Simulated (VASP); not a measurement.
# SrMg3 (Pm-3m) in VASP: single point with PBEsol

Aim: the single point of SrMg3 with PBEsol.

All numbers are computed with VASP 6.6.1; they aren't measurements. Logs are shortened: lines on timing, memory, paths and dates and some standing lists are left out, and cuts for length are marked.

## 1. The cell of the first run

It takes space group Pm-3m (No. 221, cubic). Conventional cell: a = 4.943 Å, b = 4.943 Å, c = 4.943 Å, α = 90.00°, β = 90.00°, γ = 90.00°. Sr (site symmetry m-3m) has 12 Mg at 3.49 Å within 4.6 Å. Within 4.6 Å of Mg (site symmetry 4/mmm) lie 4 Sr at 3.49 Å and 8 Mg at 3.49 Å.

## 2. Single point, PBEsol

Contents of INCAR:

```
SYSTEM = SrMg3
  PREC = Accurate
  ENCUT = 520
  EDIFF = 1E-7
  ISMEAR = 1
  SIGMA = 0.05
  LREAL = .FALSE.
  LASPH = .TRUE.
  NELM = 60
  ALGO = Normal
  ISIF = 2
  LWAVE = .FALSE.
  LCHARG = .FALSE.
  GGA = PS
  NBANDS = 16
```

Contents of KPOINTS:

```
Automatic mesh
0
G
  5 5 5
  0 0 0
```

Contents of POSCAR:

```
SrMg3
1.0
    4.9425260000      0.0000000000      0.0000000000
    0.0000000000      4.9425260000      0.0000000000
    0.0000000000      0.0000000000      4.9425260000
Sr Mg
1 3
Direct
    0.0000000000      0.0000000000      0.0000000000
    0.5000000000      0.5000000000      0.0000000000
    0.5000000000      0.0000000000      0.5000000000
    0.0000000000      0.5000000000      0.5000000000
```

Potentials or basis: VASP PAW PBE potentials, release 64 (Sr_sv, Mg).

On the command line:

```
$ cat potpaw_PBE.64/Sr_sv/POTCAR potpaw_PBE.64/Mg/POTCAR > POTCAR
$ mpirun -np 1 vasp_std > vasp.out
```

OUTCAR:

```text
SYSTEM = SrMg3
   PREC = Accurate
   ENCUT = 520
   EDIFF = 1E-7
   ISMEAR = 1
   LREAL = .FALSE.
   LASPH = .TRUE.
   NELM = 60
   ISIF = 2
   GGA = PS

 ion  position               nearest neighbor table
   1  0.000  0.000  0.000-   2 3.49   3 3.49   4 3.49   3 3.49   4 3.49   2 3.49   4 3.49   4 3.49
                             2 3.49   3 3.49   3 3.49   2 3.49
   2  0.500  0.500  0.000-   1 3.49   3 3.49   4 3.49   3 3.49   4 3.49   1 3.49   3 3.49   3 3.49
                             1 3.49   4 3.49   4 3.49   1 3.49
   3  0.500  0.000  0.500-   1 3.49   2 3.49   4 3.49   1 3.49   2 3.49   2 3.49   4 3.49   2 3.49
                             1 3.49   4 3.49   1 3.49   4 3.49
   4  0.000  0.500  0.500-   1 3.49   2 3.49   3 3.49   1 3.49   2 3.49   1 3.49   3 3.49   1 3.49
                             2 3.49   3 3.49   2 3.49   3 3.49

  LATTYP: Found a simple cubic cell.
 ALAT       =     4.9425260000

  Lattice vectors:

 A1 = (   4.9425260000,   0.0000000000,   0.0000000000)
 A2 = (   0.0000000000,   4.9425260000,   0.0000000000)
 A3 = (   0.0000000000,   0.0000000000,   4.9425260000)

Analysis of symmetry for initial positions (statically):
=====================================================================
 Subroutine PRICEL returns:
 Original cell was already a primitive cell.

 Routine SETGRP: Setting up the symmetry group for a
 simple cubic supercell.

 Subroutine GETGRP returns: Found 48 space group operations
 (whereof 48 operations were pure point group operations)
 out of a pool of 48 trial point group operations.

The static configuration has the point symmetry O_h .

Analysis of symmetry for dynamics (positions and initial velocities):
=====================================================================
 Subroutine PRICEL returns:
 Original cell was already a primitive cell.

 Routine SETGRP: Setting up the symmetry group for a
 simple cubic supercell.

 Subroutine GETGRP returns: Found 48 space group operations
 (whereof 48 operations were pure point group operations)
 out of a pool of 48 trial point group operations.

The dynamic configuration has the point symmetry O_h .

 Subroutine INISYM returns: Found 48 space group operations
 (whereof 48 operations are pure point group operations),
 and found     1 'primitive' translations

----------------------------------------------------------------------------------------

                                     Primitive cell

  volume of cell :     120.7388

  direct lattice vectors                    reciprocal lattice vectors
     4.942526000  0.000000000  0.000000000     0.202325693  0.000000000  0.000000000
     0.000000000  4.942526000  0.000000000     0.000000000  0.202325693  0.000000000
     0.000000000  0.000000000  4.942526000     0.000000000  0.000000000  0.202325693

  length of vectors
     4.942526000  4.942526000  4.942526000     0.202325693  0.202325693  0.202325693

  position of ions in fractional coordinates (direct lattice)
     0.000000000  0.000000000  0.000000000
     0.500000000  0.500000000  0.000000000
     0.500000000  0.000000000  0.500000000
     0.000000000  0.500000000  0.500000000

  ion indices of the primitive-cell ions
   primitive index   ion index
                 1           1
                 2           2
                 3           3
                 4           4

----------------------------------------------------------------------------------------

 KPOINTS: Automatic mesh

Automatic generation of k-mesh.
 Grid dimensions read from file:
 generate k-points for:    5    5    5

 Generating k-lattice:

  Cartesian coordinates                     Fractional coordinates (reciprocal lattice)
     0.040465139  0.000000000  0.000000000     0.200000000  0.000000000  0.000000000
     0.000000000  0.040465139  0.000000000     0.000000000  0.200000000  0.000000000
     0.000000000  0.000000000  0.040465139     0.000000000  0.000000000  0.200000000

  Length of vectors
     0.040465139  0.040465139  0.040465139

  Shift w.r.t. Gamma in fractional coordinates (k-lattice)
     0.000000000  0.000000000  0.000000000

 Subroutine IBZKPT returns following result:
 ===========================================

 Found     10 irreducible k-points:

 Following reciprocal coordinates:
            Coordinates               Weight
  0.000000  0.000000  0.000000      1.000000
  0.200000  0.000000  0.000000      6.000000
  0.400000  0.000000  0.000000      6.000000
  0.200000  0.200000  0.000000     12.000000
  0.400000  0.200000  0.000000     24.000000
  0.400000  0.400000  0.000000     12.000000
  0.200000  0.200000  0.200000      8.000000
  0.400000  0.200000  0.200000     24.000000
  0.400000  0.400000  0.200000     24.000000
  0.400000  0.400000  0.400000      8.000000
   k-points           NKPTS =     10   k-points in BZ     NKDIM =     10   number of bands    NBANDS=     16
   number of dos      NEDOS =    301   number of ions     NIONS =      4
   total plane-waves  NPLWV =  64000
   dimension x,y,z NGX =    40 NGY =   40 NGZ =   40
   dimension x,y,z NGXF=    80 NGYF=   80 NGZF=   80
   ions per type =               1   3
   NGX,Y,Z   is equivalent  to a cutoff of  13.45, 13.45, 13.45 a.u.
   NGXF,Y,Z  is equivalent  to a cutoff of  26.91, 26.91, 26.91 a.u.
 SYSTEM =  SrMg3
   PREC   = accura    normal or accurate (medium, high low for compatibility)
   ISTART =      0    job   : 0-new  1-cont  2-samecut
   ICHARG =      2    charge: 1-file 2-atom 10-const
   ISPIN  =      1    spin polarized calculation?
   LNONCOLLINEAR =      F non collinear calculations
   LSORBIT =      F    spin-orbit coupling
   LASPH  =      T    aspherical Exc in radial PAW
   ENCUT  =  520.0 eV  38.22 Ry    6.18 a.u.   9.19  9.19  9.19*2*pi/ulx,y,z
   NELM   =     60;   NELMIN=  2; NELMDL= -5     # of ELM steps
   EDIFF  = 0.1E-06   stopping-criterion for ELM
   LREAL  =      F    real-space projection
   EDIFFG = 0.1E-05   stopping-criterion for IOM
   NSW    =      0    number of steps for IOM
   IBRION =     -1    ionic relax: 0-MD 1-quasi-New 2-CG
   NFREE  =      0    steps in history (QN), initial steepest desc. (CG)
   ISIF   =      2    stress and relaxation
   ISYM   =      2    0-nonsym 1-usesym 2-fastsym
   POTIM  = 0.5000    time-step for ionic-motion
   TEBEG  =    0.0;   TEEND  =   0.0 temperature during run
   PSTRESS=    0.0 pullay stress
   NELECT =      16.0000    total number of electrons
   NUPDOWN=      -1.0000    fix difference up-down
   EMIN   =  10.00;   EMAX   =-10.00  energy-range for DOS
   EFERMI =   0.00;   METHOD = LEGACY
   ISMEAR =     1;   SIGMA  =   0.05  broadening in eV -4-tet -1-fermi 0-gaus
   EFERMI_NEDOS =   21; number of points for ismear=-14 and -15
   IALGO  =     38    algorithm
   IMIX   =      4    mixing-type and parameters
     AMIX     =   0.40;   BMIX     =  1.00
     AMIX_MAG =   1.60;   BMIX_MAG =  1.00
  volume/ion in A,a.u.               =      30.18       203.70
  Fermi-wavevector in a.u.,A,eV,Ry     =   0.834640  1.577241  9.478144  0.696624
  Thomas-Fermi vector in A             =   1.948065
   LORBIT       =      0    0 simple, 1 ext, 2 COOP (PROOUT), +10 PAW based schemes
   GGA     = PS    functional components
   LHFCALC =     F    Hartree Fock is set to
   AEXX    =    0.0000 exact exchange contribution
   IVDW    =     0    specifies the selected vdW correction
   LEPSILON=     F    determine dielectric tensor
   LRPA    =     F    only Hartree local field effects (RPA)
 non-spin polarized calculation
 Methfessel and Paxton  Order N= 1 SIGMA  =   0.05
  energy-cutoff  :      520.00
  volume of cell :      120.74
 maximum number of plane-waves:      3271
 NGX is ok and might be reduce to    40
   NGX = 19   NGY = 19   NGZ = 19

 number of electron      16.0000001 magnetization

 Free energy of the ion-electron system (eV)
  ---------------------------------------------------
  ext. energy  EPLUGINS =         0.00000000
  ---------------------------------------------------
  free energy    TOTEN  =        -6.91805908 eV

  energy without entropy =       -6.91672424  energy(sigma->0) =       -6.91761413

 E-fermi :   1.9712     XC(G=0):  -8.1926

 val. band max:        1.8834852278   @ k =   0.4000   0.4000   0.4000
 cond. band min:       1.9867611808   @ k =   0.4000   0.2000   0.0000
 fundamental gap:      0.1032759531
 Fermi energy:         1.9711511478

 k-point     1 :       0.0000    0.0000    0.0000
  band No.  band energies     occupation
      1     -33.6236      2.00000
      2     -15.6936      2.00000
      3     -15.6936      2.00000
      4     -15.6936      2.00000
      5      -3.6063      2.00000
      6       1.3640      2.00000
[... 8 lines left out ...]
     15       7.1096      0.00000
     16       7.1096      0.00000

 k-point     2 :       0.2000    0.0000    0.0000
  band No.  band energies     occupation
      1     -33.6234      2.00000
      2     -15.7052      2.00000
      3     -15.6927      2.00000
      4     -15.6927      2.00000
      5      -3.3327      2.00000
      6       0.2348      2.00000
[... 8 lines left out ...]
     15       5.4861      0.00000
     16       7.8224      0.00000

 k-point     3 :       0.4000    0.0000    0.0000
  band No.  band energies     occupation
      1     -33.6230      2.00000
      2     -15.7239      2.00000
      3     -15.6912      2.00000
      4     -15.6912      2.00000
      5      -2.5460      2.00000
      6      -1.2928      2.00000
[... 8 lines left out ...]
     15       5.8327      0.00000
     16       7.0313      0.00000
[... 96 lines left out ...]
 k-point     9 :       0.4000    0.4000    0.2000
  band No.  band energies     occupation
      1     -33.6221      2.00000
      2     -15.7186      2.00000
      3     -15.7183      2.00000
      4     -15.6993      2.00000
      5      -1.4272      2.00000
      6      -0.2223      2.00000
[... 8 lines left out ...]
     15       6.7241      0.00000
     16       6.9490      0.00000

 k-point    10 :       0.4000    0.4000    0.4000
  band No.  band energies     occupation
      1     -33.6218      2.00000
      2     -15.7164      2.00000
      3     -15.7160      2.00000
      4     -15.7160      2.00000
      5      -0.8260      2.00000
      6       0.0716      2.00000
[... 8 lines left out ...]
     15       7.6134      0.00000
     16       7.6193      0.00000

------------------------ aborting loop because EDIFF is reached ----------------------------------------

  FORCE on cell =-STRESS in cart. coord.  units (eV):
  Direction    XX          YY          ZZ          XY          YZ          ZX
  --------------------------------------------------------------------------------------
  -------------------------------------------------------------------------------------
  Total       -0.4980083     -0.4980083     -0.4980083     -0.0000000     -0.0000000     -0.0000000
  in kB       -6.6084608     -6.6084608     -6.6084608     -0.0000000     -0.0000000     -0.0000000
  external PRESSURE =      -6.6084608 kB  Pullay stress =       0.0000000 kB

 VOLUME and BASIS-vectors are now :
 -----------------------------------------------------------------------------
  energy-cutoff  :      520.00
  volume of cell :      120.74
      direct lattice vectors                 reciprocal lattice vectors
     4.942526000  0.000000000  0.000000000     0.202325693  0.000000000  0.000000000
     0.000000000  4.942526000  0.000000000     0.000000000  0.202325693  0.000000000
     0.000000000  0.000000000  4.942526000     0.000000000  0.000000000  0.202325693

 POSITION                                       TOTAL-FORCE (eV/Angst)
 -----------------------------------------------------------------------------------
      0.00000      0.00000      0.00000         0.000000      0.000000      0.000000
      2.47126      2.47126      0.00000         0.000000      0.000000      0.000000
      2.47126      0.00000      2.47126         0.000000      0.000000      0.000000
      0.00000      2.47126      2.47126         0.000000      0.000000      0.000000
 -----------------------------------------------------------------------------------
    total drift:                               -0.000000      0.000000      0.000000

  FREE ENERGIE OF THE ION-ELECTRON SYSTEM (eV)
  ---------------------------------------------------
  free  energy   TOTEN  =        -6.9180590752 eV

  energy  without entropy=       -6.9167242437  energy(sigma->0) =       -6.91761413
```

Wall time 18 s (1 thread of Intel Xeon Platinum 8375C at 2.90GHz (Ice Lake), shared host); peak memory 0.23 GiB.

What came out:

```yaml
Free_energy: -6.9181 eV
Pressure: -0.7 GPa
Band_gap_on_the_k_mesh: zero (bands 8 and 9 overlap by 0.75 eV)
```

Caveat: the PAW data sets were made with another functional, which shifts forces and pressure a little.
